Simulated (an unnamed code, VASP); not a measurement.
**Cross-check of Al36Ga12N47 (V_N hop (3.1 A)) between VASP and the unnamed code**

Wanted: the spread between two codes on one cell, functional and k mesh. The cell is taken from a series of runs on this material, whose earlier steps may have relaxed, scaled, displaced or heated it; both programs get it as it stands.

Method: plane waves, with VASP 6.6.1 beside it; r2SCAN, in the unnamed code.

**1. Starting point**

The cell holds 95 atoms: 36 Al, 12 Ga and 47 N. Its edges and angles: a = 10.087 Å, b = 9.390 Å, c = 10.836 Å, α = 90.0°, β = 90.0°, γ = 90.0°. It derives from Al3GaN4 (Al3GaN4 (Pm)). Nearest the centre at fractional (0.558, 0.583, 0.708): Al36 at 1.03 Å, N92 at 1.60 Å, Al30 at 2.40 Å, Al29 at 2.47 Å, Ga48 at 2.47 Å, Al28 at 2.53 Å, N93 at 2.66 Å, N95 at 2.69 Å.

**2. The unnamed code: single point, r2SCAN**

The unnamed code runs on its default PAW (the set named soft_2) files.

With cell and atoms fixed, the geometry can't cause a difference; cores, projectors, grids and the points listed under the comparison can.

File input.yaml:

```yaml
crystal:
  lattice:
    - [10.08692303, 0.0, 0.00025291]
    - [0.0, 9.39015873, 0.0]
    - [-0.00644803, 0.0, 10.83602103]
  atoms:
    - { symbol: Al, position: [0.24999024, 0.16666165, 0.08426323] }
    - { symbol: Al, position: [0.00063237, 0.1670881, 0.41690199] }
    - { symbol: Al, position: [0.00047843, 0.0002132, 0.16549419] }
    - { symbol: Ga, position: [0.24959171, 0.00019577, 0.33343777] }
    - { symbol: "N", position: [0.05550901, 0.00021812, 0.33284154] }
    - { symbol: "N", position: [0.06121449, 0.16666025, 0.08301025] }
    - { symbol: "N", position: [0.31265891, 0.16645607, 0.42094223] }
    - { symbol: "N", position: [0.31174218, 0.00020503, 0.16384645] }
    - { symbol: Al, position: [0.24847319, 0.16606816, 0.5839421] }
    - { symbol: Al, position: [-0.00033287, 0.16666813, 0.916947] }
    - { symbol: Al, position: [-0.00182945, 0.00019331, 0.66521879] }
    - { symbol: Ga, position: [0.24855811, 0.00016532, 0.83321245] }
    - { symbol: "N", position: [0.05449301, 0.00019653, 0.83236429] }
    - { symbol: "N", position: [0.0592951, 0.16677325, 0.58334323] }
    - { symbol: "N", position: [0.31174668, 0.1666884, 0.92060559] }
    - { symbol: "N", position: [0.31058743, 0.00020276, 0.66338914] }
    - { symbol: Al, position: [0.25022639, 0.50016776, 0.08409225] }
    - { symbol: Al, position: [0.0049404, 0.50021637, 0.41547841] }
    - { symbol: Al, position: [0.00149666, 0.3334645, 0.16550086] }
    - { symbol: Ga, position: [0.25307669, 0.33390586, 0.33415818] }
    - { symbol: "N", position: [0.0589135, 0.33296377, 0.33252871] }
    - { symbol: "N", position: [0.06148428, 0.50020098, 0.08314535] }
    - { symbol: "N", position: [0.3196284, 0.50024828, 0.4230485] }
    - { symbol: "N", position: [0.31204878, 0.33360278, 0.16340201] }
    - { symbol: Al, position: [0.25159854, 0.50021132, 0.58529711] }
    - { symbol: Al, position: [-0.00052177, 0.50021927, 0.91733976] }
    - { symbol: Al, position: [-0.00062614, 0.33455836, 0.66468184] }
    - { symbol: Ga, position: [0.24756568, 0.33327409, 0.83437575] }
    - { symbol: "N", position: [0.05363319, 0.3336652, 0.83258737] }
    - { symbol: "N", position: [0.06214312, 0.50021962, 0.58247071] }
    - { symbol: "N", position: [0.31167793, 0.50023635, 0.92039996] }
    - { symbol: "N", position: [0.30762661, 0.33168975, 0.66443574] }
    - { symbol: Al, position: [0.24997567, 0.83369188, 0.08430032] }
    - { symbol: Al, position: [0.0006954, 0.83337654, 0.4169206] }
    - { symbol: Al, position: [0.00150406, 0.66693846, 0.16553031] }
    - { symbol: Ga, position: [0.25309135, 0.66647049, 0.33416094] }
    - { symbol: "N", position: [0.05893669, 0.66745006, 0.33255136] }
    - { symbol: "N", position: [0.06119784, 0.83372759, 0.0830277] }
    - { symbol: "N", position: [0.31263484, 0.8340374, 0.42091904] }
    - { symbol: "N", position: [0.31205023, 0.66675647, 0.16341638] }
    - { symbol: Al, position: [0.2484924, 0.83434404, 0.5839481] }
    - { symbol: Al, position: [-0.00033763, 0.83374934, 0.91696158] }
    - { symbol: Al, position: [-0.00062711, 0.66589728, 0.66467386] }
    - { symbol: Ga, position: [0.24752689, 0.66710239, 0.83440421] }
    - { symbol: "N", position: [0.05360158, 0.66674224, 0.83259213] }
    - { symbol: "N", position: [0.05936925, 0.83363364, 0.58335552] }
    - { symbol: "N", position: [0.31170283, 0.8337779, 0.92064355] }
    - { symbol: "N", position: [0.30760604, 0.66875689, 0.66445928] }
    - { symbol: Al, position: [0.75013043, 0.16663764, 0.0827692] }
    - { symbol: Al, position: [0.50034272, 0.1677404, 0.41859615] }
    - { symbol: Al, position: [0.50072876, 0.00024556, 0.16756052] }
    - { symbol: Ga, position: [0.7498409, 0.00018776, 0.3328947] }
    - { symbol: "N", position: [0.55570428, 0.00028759, 0.33530341] }
    - { symbol: "N", position: [0.56122386, 0.1659407, 0.08405627] }
    - { symbol: "N", position: [0.81260674, 0.16713143, 0.41969748] }
    - { symbol: "N", position: [0.81158232, 0.00020936, 0.16272232] }
    - { symbol: Al, position: [0.74809645, 0.16840804, 0.5829487] }
    - { symbol: Al, position: [0.49973505, 0.16568637, 0.91844874] }
    - { symbol: Al, position: [0.49922405, 0.00020922, 0.66629508] }
    - { symbol: Ga, position: [0.74845856, 0.00013983, 0.83236491] }
    - { symbol: "N", position: [0.55449824, 0.00021405, 0.83314986] }
    - { symbol: "N", position: [0.5590132, 0.17188954, 0.58565571] }
    - { symbol: "N", position: [0.81204414, 0.16669653, 0.91891881] }
    - { symbol: "N", position: [0.80880402, 0.00016691, 0.66187765] }
    - { symbol: Al, position: [0.75035664, 0.50018009, 0.08312371] }
    - { symbol: Al, position: [0.51025543, 0.50011074, 0.41726795] }
    - { symbol: Al, position: [0.50076909, 0.33330398, 0.16481057] }
    - { symbol: Ga, position: [0.75096862, 0.33295012, 0.33135458] }
    - { symbol: "N", position: [0.5567729, 0.33174678, 0.33140274] }
    - { symbol: "N", position: [0.56140273, 0.50022426, 0.08357312] }
    - { symbol: "N", position: [0.81917052, 0.50019422, 0.41353957] }
    - { symbol: "N", position: [0.81254116, 0.33305537, 0.16163471] }
    - { symbol: Al, position: [0.74852238, 0.50013901, 0.57390356] }
    - { symbol: Al, position: [0.49986733, 0.50026108, 0.91722045] }
    - { symbol: Al, position: [0.49596049, 0.34092498, 0.67142098] }
    - { symbol: Ga, position: [0.74941614, 0.33395638, 0.83241771] }
    - { symbol: "N", position: [0.55613694, 0.33205422, 0.83656516] }
    - { symbol: "N", position: [0.81208043, 0.50023331, 0.91954077] }
    - { symbol: "N", position: [0.80865688, 0.33622775, 0.66110903] }
    - { symbol: Al, position: [0.75014506, 0.83372165, 0.08282512] }
    - { symbol: Al, position: [0.50028375, 0.8327822, 0.41849724] }
    - { symbol: Al, position: [0.50078299, 0.66709217, 0.16491658] }
    - { symbol: Ga, position: [0.75101579, 0.66737859, 0.33140512] }
    - { symbol: "N", position: [0.55682414, 0.66864086, 0.33158776] }
    - { symbol: "N", position: [0.56124415, 0.83453165, 0.08426517] }
    - { symbol: "N", position: [0.81265981, 0.83338428, 0.41971046] }
    - { symbol: "N", position: [0.81253977, 0.667312, 0.16167588] }
    - { symbol: Al, position: [0.74806752, 0.83196517, 0.58289803] }
    - { symbol: Al, position: [0.49970135, 0.83485256, 0.91858399] }
    - { symbol: Al, position: [0.49586772, 0.65968701, 0.67158879] }
    - { symbol: Ga, position: [0.74938781, 0.66638617, 0.83239042] }
    - { symbol: "N", position: [0.55606758, 0.66856783, 0.83672787] }
    - { symbol: "N", position: [0.55888909, 0.8285968, 0.58537064] }
    - { symbol: "N", position: [0.8120575, 0.83371143, 0.91895926] }
    - { symbol: "N", position: [0.80864927, 0.66412769, 0.66105116] }
basis:
  ecutwfc: 500
  xc_grid: 2
hamiltonian:
  xc: r2scan
kpoints:
  mp_grid: { grid: [1, 1, 1], shift: [0.25, 0.25, 0.25] }
magnetization:
  spin_polarized: true
  initial_magnetization: 1
  spin_locking: { lock_magnetization: hard }
scf:
  occupations: { method: fixed }
  max_iter: 150
output:
  forces: true
  eigenvalues: true
checkpoint:
  write: "../q0_M1.start.r2scan.run"
  compress: false
  write_wavefunctions: false
  write_every: 100000
```

Started as:

```bash
dft run input.yaml --threads 32 --pin off --max-ram 84787MiB --backend cuda --events-out ev --progress --plain --runs-dir out --max-vram 78GiB
```

The log of the run:

```text
Warning: This run holds its total moment fixed (magnetization.spin_locking.lock_magnetization: hard) and mixes its density by anderson or broyden (scf.mixing.algorithm, typed or taken by auto). Slabs  [...]
Engine: dft, aarch64-unknown-linux-gnu
[...]
Pseudopotential: Al, paw, valence charge 3, recommended cutoff 500 eV (meta_gga), Al.paw
Pseudopotential: Ga, paw, valence charge 13, recommended cutoff 500 eV (meta_gga), Ga.paw
Pseudopotential: N, paw, valence charge 5, recommended cutoff 500 eV (meta_gga), N.paw
Functional definition: r2SCAN
[...]
Crystal: 95 atoms, lattice volume = 1026.364 Å³
Basis set: ecut = 500 eV, 25977 PW (Γ), exchange–correlation on 150×144×160 points (8 copies of the dense FFT grid, shifted against one another)
Bands: 345, of which v1, the nominal top of the filled ones, is band 250 counted from 1 (249 counted from 0)
[...]
Space group: P1 (ITA 1), of the structure as read, at distance tolerance 1.0e-4 Å
[...]
k-points: 1
[...]
Functional: x = r2scan, c = r2scan; τ floored in thin density (d = 2e-4 eV/Å³)
SCF iter   1: F=—  HF=-83189.320692 eV  |F-HF|=—  |Δ(HF+E_count)|=         —  Δρ=6.39e-2 (↑6.32e-2 ↓6.39e-2)  dr2=1.82e2  dr2_τ=5.56e0  dr2_m=6.26e-2  M=1.000 μB ∫|m|=1.019 μB  β_m=1.20  ethr=3.10e-3  [...]
[...]
spin=Collinear: Resta preconditioning applied to the charge; magnetization (m = ρ↑ − ρ↓) channel mixes plain (no charge-response kernel on spin).
SCF iter   2: F=—  HF=-83155.028281 eV  |F-HF|=—  |Δ(HF+E_count)|=    3.43e1  Δρ=3.53e-2 (↑3.53e-2 ↓3.51e-2)  dr2=5.37e1  dr2_τ=4.14e-1  dr2_m=3.14e-3  M=1.000 μB ∫|m|=1.186 μB  β_m=1.20  ethr=3.10e-3 [...]
[...]
SCF 1 converged in 14 iterations: F = -83150.377116 eV  dr2 = 2.18e-8
[...]
SCF converged after 14 iterations
[...]
```

Run time: 1.8 s. Hardware: 1 × NVIDIA GB200 (shared by up to 2 runs) with 32 threads of Arm Neoverse V2, shared host; peak memory 1.6 GiB.

**3. VASP: single point, r2SCAN**

The same cell, functional and mesh now go to VASP, with its own data sets.

Lines of VASP's logs that name or quote its potential files are left out.

File INCAR:

```
SYSTEM = Al36Ga12N47
PREC = Accurate
ENCUT = 580
EDIFF = 1E-06
NELM = 200
ISMEAR = 0
SIGMA = 0.01
LREAL = Auto
ALGO = Normal
METAGGA = R2SCAN
LASPH = .TRUE.
NBANDS = 320
ISPIN = 2
MAGMOM = -0 0 0 0 0 0 0 0 -0 -0 0 0 -0 0 -0 0 0 -0 -0 -0 0 0 0 -0 0 0.02 0 0.02 -0 0.02 -0 0 0 0 0 0.02 0 0 0 0 0 0 0 0 -0 0 -0 -0 0 0 0 0 0 0 0 0 0 0 -0 0 0 -0 0 0.03 0 0 0 0 0 0 0 0.03 0 0 0 -0 0 -0 0 -0 0.02 -0 0.05 -0 0.03 -0 0 0.02 0 0 -0 0.03 -0 0 0
LORBIT = 11
LWAVE = .FALSE.
LCHARG = .FALSE.
ISIF = 2
ISYM = 0
NUPDOWN = 1
GGA_COMPAT = .FALSE.
LMIXTAU = .TRUE.
NCORE = 2
```

File POSCAR:

```
Al36Ga12N47
1.0
   10.0869230277      0.0000000000      0.0002529055
    0.0000000000      9.3901587298      0.0000000000
   -0.0064480299      0.0000000000     10.8360210313
Al Ga N
36 12 47
Direct
    0.2499902433      0.1666616458      0.0842632304
    0.0006323686      0.1670881043      0.4169019933
[... 7 atom lines left out ...]
    0.2515985354      0.5002113198      0.5852971080
[... 5 atom lines left out ...]
    0.2484924036      0.8343440428      0.5839481013
[... 1 atom line left out ...]
    0.9993728903      0.6658972788      0.6646738558
[... 1 atom line left out ...]
    0.5003427180      0.1677404018      0.4185961515
[... 1 atom line left out ...]
    0.7480964549      0.1684080409      0.5829486983
    0.4997350502      0.1656863661      0.9184487419
    0.4992240528      0.0002092230      0.6662950839
    0.7503566425      0.5001800948      0.0831237064
    0.5102554287      0.5001107360      0.4172679461
[... 1 atom line left out ...]
    0.7485223787      0.5001390064      0.5739035628
    0.4998673318      0.5002610837      0.9172204543
    0.4959604902      0.3409249789      0.6714209779
[... 1 atom line left out ...]
    0.5002837467      0.8327822037      0.4184972358
[... 1 atom line left out ...]
    0.7480675156      0.8319651697      0.5828980268
    0.4997013530      0.8348525555      0.9185839908
    0.4958677248      0.6596870110      0.6715887875
[... 3 atom lines left out ...]
    0.2475656812      0.3332740901      0.8343757505
[... 1 atom line left out ...]
    0.2475268927      0.6671023947      0.8344042111
[... 1 atom line left out ...]
    0.7484585637      0.0001398276      0.8323649054
[... 1 atom line left out ...]
    0.7494161375      0.3339563781      0.8324177086
    0.7510157914      0.6673785864      0.3314051239
    0.7493878102      0.6663861700      0.8323904203
[... 7 atom lines left out ...]
    0.3105874325      0.0002027650      0.6633891398
[... 2 atom lines left out ...]
    0.3196284044      0.5002482837      0.4230485000
[... 3 atom lines left out ...]
    0.3116779349      0.5002363537      0.9203999635
    0.3076266115      0.3316897498      0.6644357404
[... 2 atom lines left out ...]
    0.3126348423      0.8340373956      0.4209190402
[... 3 atom lines left out ...]
    0.3117028300      0.8337779040      0.9206435526
    0.3076060370      0.6687568881      0.6644592819
[... 4 atom lines left out ...]
    0.5544982393      0.0002140469      0.8331498645
    0.5590131959      0.1718895403      0.5856557092
[... 1 atom line left out ...]
    0.8088040199      0.0001669072      0.6618776495
    0.5567729040      0.3317467836      0.3314027352
    0.5614027333      0.5002242600      0.0835731248
    0.8191705156      0.5001942180      0.4135395659
[... 1 atom line left out ...]
    0.5561369432      0.3320542221      0.8365651560
    0.8120804303      0.5002333076      0.9195407747
    0.8086568767      0.3362277462      0.6611090290
    0.5568241404      0.6686408645      0.3315877588
    0.5612441502      0.8345316473      0.0842651693
    0.8126598141      0.8333842817      0.4197104575
[... 1 atom line left out ...]
    0.5560675815      0.6685678261      0.8367278744
    0.5588890907      0.8285968040      0.5853706387
    0.8120575017      0.8337114271      0.9189592589
    0.8086492677      0.6641276909      0.6610511567
```

File KPOINTS:

```
Points of the shifted mesh
1
Reciprocal
 0.2500000000  0.2500000000  0.2500000000 1
```

The projector-augmented-wave data sets are Al, Ga_d and N (PBE family, release 64).

Started as:

```bash
mpirun -np 8 vasp_std
```

The log of the run:

```text
[banner, memory and clock lines left out]
running    8 mpi-ranks, on    1 nodes
[...]
|                                                                             |
|               ----> ADVICE to this user running VASP <----                  |
|                                                                             |
|     You enforced a specific xc type in the INCAR file but a different       |
|     [... a line on the potential file left out ...]
|     I HOPE YOU KNOW WHAT YOU ARE DOING!                                     |
|                                                                             |

 LDA part: xc-table for (None), standard interpolation
 POSCAR, INCAR and KPOINTS ok, starting setup
[...]
entering main loop
       N       E                     dE             d eps       ncg     rms          rms(c)
DAV:   1     0.742930391488E+04    0.74293E+04   -0.19943E+05  1280   0.219E+03
DAV:   2     0.121813312313E+04   -0.62112E+04   -0.57779E+04  1280   0.643E+02
DAV:   3    -0.888497650518E+03   -0.21066E+04   -0.19396E+04  1824   0.269E+02
DAV:   4    -0.113852619047E+04   -0.25003E+03   -0.24658E+03  1792   0.995E+01
[...]
DAV:  26    -0.938946155623E+03   -0.17644E-05   -0.47713E-06  1040   0.116E-02    0.248E-03
DAV:  27    -0.938946156702E+03   -0.10791E-05   -0.83836E-07   760   0.992E-03    0.138E-03
DAV:  28    -0.938946156503E+03    0.19919E-06   -0.29793E-07   736   0.103E-02
   1 F= -.93894616E+03 E0= -.93894616E+03  d E =-.563019E-18  mag=     1.0000
```

OUTCAR, selected parts (step 3):

```text
  FREE ENERGIE OF THE ION-ELECTRON SYSTEM (eV)
  ---------------------------------------------------
  free  energy   TOTEN  =      -938.9461565025 eV

  energy  without entropy=     -938.9461565025  energy(sigma->0) =     -938.94615650

 magnetization (x)
# of ion       s       p       d       tot
------------------------------------------
    1       -0.000   0.000   0.000  -0.000
    2        0.000   0.000   0.000   0.000
    3       -0.000   0.000   0.000   0.000
    4        0.001   0.002   0.000   0.003
    5        0.000   0.000   0.000   0.000
    6        0.000   0.000   0.000   0.000
    7        0.000   0.000   0.000   0.000
    8        0.003   0.003   0.000   0.006
    9       -0.000  -0.000   0.000  -0.000
   10       -0.000  -0.001   0.000  -0.001
   11        0.000   0.000   0.000   0.000
   12       -0.000   0.000   0.000  -0.000
   13       -0.000   0.000   0.000   0.000
[...]
--------------------------------------------------
tot          0.119   0.270   0.001   0.390
```

The run ends at a pressure of -0.71 GPa, with forces up to 0.18 eV/Å.

**4. Differences**

Known differences besides the potentials themselves: VASP starts from the moments at which the unnamed code ended; VASP keeps PBE cores, the unnamed code makes them for the functional; fixed occupations in the unnamed code, narrow Gaussian smearing in VASP; the cutoff is 500 eV in the unnamed code and 580 eV in VASP (PREC = Accurate, projectors in real space). Total energies have different zeros and are not compared.

The two programs side by side:

```csv
quantity,unnamed code,VASP,difference
"total moment, fixed by the input (μB)",1.00,1.00,0.00
```

Forces on 7 of the 95 atoms, those with the largest forces and the largest differences (eV/Å; atoms numbered as in POSCAR):

| atom | unnamed code x, y, z | VASP x, y, z |
| --- | --- | --- |
| N55 | 0.032, -0.003, 0.068 | 0.088, -0.004, 0.144 |
| N63 | 0.036, 0.000, 0.062 | 0.094, -0.001, 0.137 |
| N71 | 0.034, 0.004, 0.069 | 0.091, 0.004, 0.146 |
| N79 | 0.039, -0.003, 0.067 | 0.095, -0.004, 0.143 |
| N83 | 0.045, 0.000, 0.080 | 0.099, 0.000, 0.148 |
| N86 | 0.044, -0.001, 0.065 | 0.101, -0.001, 0.142 |
| N94 | 0.037, 0.001, 0.066 | 0.093, 0.001, 0.143 |

The forces differ by 29 meV/Å r.m.s., which is 53.6 % of the r.m.s. force of 0.055 eV/Å (both taken over all components).

**5. Summary of results**

| Property | Result |
| --- | --- |
| r.m.s. force difference (single point, r2SCAN) | 29 meV/Å |

The r.m.s. force difference is 29 meV/Å (single point, r2SCAN), beyond the 12 meV/Å picked in this series as the mark of a large difference. What causes the difference of the single point, r2SCAN pair stays open here. How closely two codes agree says nothing of how well the functional describes the real material.

[Lines on the potential files, build, host, timing and source positions are cut from VASP's logs without a mark.]

[Logs are printed without paths, hosts, clocks, repeated set-up lines and the standing remarks that a program may print on its own settings, such as how far it seeks lower states.]

[Hosts, paths, dates, database ids (printed as entryN), source tags and the programs' standing remarks are cut or masked in the printed files.]

[VASP runs that did not converge can be left out without a line of their own.]
